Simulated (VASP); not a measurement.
# Relaxed cell of P2W: a test of cutoff and mesh, part 2 of 2

How far does the relaxed cell of P2W depend on cutoff and k mesh? The starting structure is a measured crystal structure from the Crystallography Open Database. The first relaxation on each setting starts from this cell expanded by 3 % in volume.

VASP 6.6.1.

Results so far: reference 14.46 Å³ an atom; a cutoff of 260 eV 14.41 Å³ an atom; a 5×5×4 mesh 14.44 Å³ an atom.

### Step 5. Relaxation with a cutoff of 600 eV

Level of this step: PBEsol; plane waves and PAW (W, P) (VASP).

Against step 2 the input has ENCUT = 600. This run starts from the cell of an earlier relaxation, which isn't shown; the restart sets up the plane waves anew.

The input, INCAR:

```
SYSTEM = P2W
PREC = Accurate
ENCUT = 600
EDIFF = 1E-06
NELM = 100
ISMEAR = 1
SIGMA = 0.15
LREAL = .FALSE.
ALGO = Normal
GGA = PS
NBANDS = 22
LORBIT = 11
LWAVE = .FALSE.
LCHARG = .FALSE.
KPAR = 4
IBRION = 2
NSW = 50
ISIF = 3
EDIFFG = -0.004
```

The input, POSCAR:

```
P2W
1.0
    1.5737163151     -5.5693390576      0.0000000000
    1.5737163151      5.5693390576      0.0000000000
    0.0000000000      0.0000000000      4.9498577791
W P
2 4
Direct
    0.0932371771      0.9067628229      0.5004124548
    0.9067628229      0.0932371771      0.0004124548
    0.2969303657      0.7030696343      0.2994626145
    0.7030696343      0.2969303657      0.7994626145
    0.4297834261      0.5702165739      0.6171249307
    0.5702165739      0.4297834261      0.1171249307
```

The input, KPOINTS:

```
Automatic mesh
0
Gamma
10 10 6
0 0 0
```

PAW data sets: W and P (PBE family, release 64).

Launch:

```console
mpirun -np 4 vasp_std
```

What it wrote:

```text
[... set-up lines as in an earlier step ...]
 entering main loop
       N       E                     dE             d eps       ncg     rms          rms(c)
DAV:   1     0.135437487042E+03    0.13544E+03   -0.15325E+04  5456   0.146E+03
DAV:   2    -0.418026909519E+02   -0.17724E+03   -0.16553E+03  6708   0.294E+02
DAV:   3    -0.552358114369E+02   -0.13433E+02   -0.12948E+02  7686   0.670E+01
DAV:   4    -0.555408198027E+02   -0.30501E+00   -0.30239E+00  7204   0.105E+01
[...]
DAV:  12    -0.536717470643E+02   -0.45252E-05   -0.61098E-05  6966   0.528E-02    0.186E-02
DAV:  13    -0.536717451846E+02    0.18798E-05   -0.46272E-06  6672   0.127E-02    0.885E-03
DAV:  14    -0.536717445776E+02    0.60701E-06   -0.13889E-06  4850   0.756E-03
   1 F= -.53671745E+02 E0= -.53671439E+02  d E =-.536717E+02
[...]
N       E                     dE             d eps       ncg     rms          rms(c)
DAV:   1    -0.536717477949E+02   -0.26104E-05   -0.27506E-04  6254   0.973E-02    0.378E-02
DAV:   2    -0.536717439986E+02    0.37964E-05   -0.82128E-06  6860   0.182E-02    0.232E-02
DAV:   3    -0.536717429506E+02    0.10479E-05   -0.45946E-06  6392   0.110E-02    0.279E-03
DAV:   4    -0.536717430736E+02   -0.12300E-06   -0.12232E-07  3730   0.251E-03
   2 F= -.53671743E+02 E0= -.53671438E+02  d E =0.150395E-05
 trial-energy change:    0.000002  1 .order    0.000003   -0.000008    0.000014
 step:   0.3803(harm=  0.3803)  dis= 0.00003  next Energy=   -53.671746 (dE=-0.158E-05)
[...]
N       E                     dE             d eps       ncg     rms          rms(c)
DAV:   1    -0.536717497386E+02   -0.67880E-05   -0.10562E-04  6098   0.603E-02    0.222E-02
DAV:   2    -0.536717478255E+02    0.19131E-05   -0.31750E-06  6626   0.114E-02    0.134E-02
DAV:   3    -0.536717467646E+02    0.10609E-05   -0.14760E-06  3544   0.656E-03    0.180E-03
DAV:   4    -0.536717467202E+02    0.44359E-07   -0.13616E-07  3178   0.338E-03
   3 F= -.53671747E+02 E0= -.53671442E+02  d E =-.214266E-05
[...]
reached required accuracy - stopping structural energy minimisation
```

Elapsed: 3 min, on 4 MPI ranks of AMD EPYC 7R43, shared host; peak memory 1.8 GiB.

From OUTCAR (step 5):

```text
  Total        0.0067211      0.0008713      0.0045421      0.0000000      0.0000000      0.0000000
  in kB        0.1241262      0.0160920      0.0838842      0.0000000      0.0000000      0.0000000
  external PRESSURE =       0.0747008 kB  Pullay stress =       0.0000000 kB

 POSITION                                       TOTAL-FORCE (eV/Angst)
 -----------------------------------------------------------------------------------
      1.57367      4.53047      2.47686         0.000000      0.000674      0.000100
      1.57367     -4.53047      0.00204         0.000000     -0.000674      0.000100
      1.57367      2.26175      1.48220         0.000000      0.000384     -0.001441
      1.57367     -2.26175      3.95702         0.000000     -0.000384     -0.001441
      1.57367      0.78209      3.05458         0.000000      0.001701      0.001341
      1.57367     -0.78209      0.57976         0.000000     -0.001701      0.001341
 -----------------------------------------------------------------------------------
    total drift:                                0.000000     -0.000000      0.000418

  FREE ENERGIE OF THE ION-ELECTRON SYSTEM (eV)
  ---------------------------------------------------
  free  energy   TOTEN  =       -53.6717467202 eV

  energy  without entropy=      -53.6708317205  energy(sigma->0) =      -53.67144172

[... 2 parts as in an earlier step ...]

[... 2 further parts left out ...]
[key lines of the parts left out:]
E-fermi :   9.2865
```

With a cutoff of 600 eV the cell ends at 14.459 Å³ an atom, -0.01 % from the reference.

### Step 6. Relaxation with a 14×14×8 mesh

Against step 2 the input has a 14×14×8 mesh. This run starts from the cell of an earlier relaxation, which isn't shown; the restart sets up the plane waves anew.

INCAR: that of step 5 with these lines changed.

```diff
@@ -2,3 +2,3 @@
 PREC = Accurate
-ENCUT = 600
+ENCUT = 450
 EDIFF = 1E-06
```

The input, POSCAR:

```
P2W
1.0
    1.5724688328     -5.5690514517      0.0000000000
    1.5724688328      5.5690514517      0.0000000000
    0.0000000000      0.0000000000      4.9530147081
W P
2 4
Direct
    0.0932385940      0.9067614060      0.5003767439
    0.9067614060      0.0932385940      0.0003767439
    0.2969514526      0.7030485474      0.2995984691
    0.7030485474      0.2969514526      0.7995984691
    0.4298288544      0.5701711456      0.6170247870
    0.5701711456      0.4298288544      0.1170247870
```

The input, KPOINTS:

```
Automatic mesh
0
Gamma
14 14 8
0 0 0
```

Launch:

```console
mpirun -np 4 vasp_std
```

What it wrote:

```text
[... set-up lines as in an earlier step ...]
 entering main loop
       N       E                     dE             d eps       ncg     rms          rms(c)
DAV:   1     0.100295348787E+03    0.10030E+03   -0.12841E+04 12540   0.115E+03
DAV:   2    -0.462534800353E+02   -0.14655E+03   -0.13791E+03 16064   0.249E+02
DAV:   3    -0.553394270831E+02   -0.90859E+01   -0.87644E+01 17272   0.550E+01
DAV:   4    -0.555392918614E+02   -0.19986E+00   -0.19859E+00 16938   0.876E+00
[...]
DAV:  12    -0.536714999096E+02   -0.34734E-05   -0.67558E-05 16108   0.554E-02    0.187E-02
DAV:  13    -0.536714980650E+02    0.18446E-05   -0.50049E-06 15608   0.132E-02    0.868E-03
DAV:  14    -0.536714975178E+02    0.54725E-06   -0.14224E-06 10988   0.764E-03
   1 F= -.53671498E+02 E0= -.53671562E+02  d E =-.536715E+02
[...]
reached required accuracy - stopping structural energy minimisation
```

The job ended after 2.7 min (4 MPI ranks; peak memory 1.9 GiB; 11 min of CPU time).

From OUTCAR (step 6):

```text
  Total       -0.0008079     -0.0158953     -0.0010727      0.0000000      0.0000000      0.0000000
  in kB       -0.0149213     -0.2935740     -0.0198112      0.0000000      0.0000000      0.0000000
  external PRESSURE =      -0.1094355 kB  Pullay stress =       0.0000000 kB

 POSITION                                       TOTAL-FORCE (eV/Angst)
 -----------------------------------------------------------------------------------
      1.57247      4.53055      2.47837         0.000000      0.000212      0.000003
      1.57247     -4.53055      0.00187         0.000000     -0.000212      0.000003
      1.57247      2.26158      1.48392         0.000000     -0.000105     -0.001673
      1.57247     -2.26158      3.96042         0.000000      0.000105     -0.001673
      1.57247      0.78157      3.05613         0.000000      0.001332      0.001669
      1.57247     -0.78157      0.57963         0.000000     -0.001332      0.001669
 -----------------------------------------------------------------------------------
    total drift:                               -0.000000     -0.000000      0.000618

  FREE ENERGIE OF THE ION-ELECTRON SYSTEM (eV)
  ---------------------------------------------------
  free  energy   TOTEN  =       -53.6714975178 eV

  energy  without entropy=      -53.6716903767  energy(sigma->0) =      -53.67156180

[... 1 part as in an earlier step ...]

[... 3 further parts left out ...]
[key lines of the parts left out:]
E-fermi :   9.3146
```

With a 14×14×8 mesh the cell ends at 14.458 Å³ an atom, -0.01 % from the reference.

### Step 7. The runs compared

```
               run  volume (Å³/atom)  change (%)  pressure left (GPa)  core minutes
         reference             14.46           -                -0.02          28.1
a cutoff of 260 eV            14.409       -0.35                  0.0          22.5
      a 5×5×4 mesh            14.445        -0.1                  0.0          11.1
a cutoff of 600 eV            14.459       -0.01                 0.01          58.8
    a 14×14×8 mesh            14.458       -0.01                -0.01          77.6
```

Core minutes are wall time times ranks, summed over the relaxations behind a row (those for a bulk modulus apart), on shared hosts.

### Step 8. Results

```yaml
volume_of_the_reference: 14.46 Å³/atom
volume_against_the_reference_a_cutoff_of_260_ev: -0.35 %
volume_against_the_reference_a_5x5x4_mesh: -0.10 %
volume_against_the_reference_a_cutoff_of_600_ev: -0.01 %
volume_against_the_reference_a_14x14x8_mesh: -0.01 %
```

The volume moves most with a cutoff of 260 eV: -0.35 % against the reference (450 eV, 10×10×6 mesh). On finer settings it changes by -0.01 % with a cutoff of 600 eV and -0.01 % with a 14×14×8 mesh. The axes move most with a 5×5×4 mesh: a by +0.2 %, b by +0.2 % and c by -0.4 %, which partly cancels in the volume. A cell that shrinks at the lower cutoff is the usual mark of Pulay stress, the error that a plane-wave basis makes when it is kept while the volume changes. Further runs on this material are not shown.

[Lines on the potential files, build, host, timing and source positions are cut from VASP's logs without a mark.]

[Logs are printed without paths, hosts, clocks, repeated set-up lines and the standing remarks that a program may print on its own settings, such as how far it seeks lower states.]

[Hosts, paths, dates, database ids (printed as entryN), source tags and the programs' standing remarks are cut or masked in the printed files.]
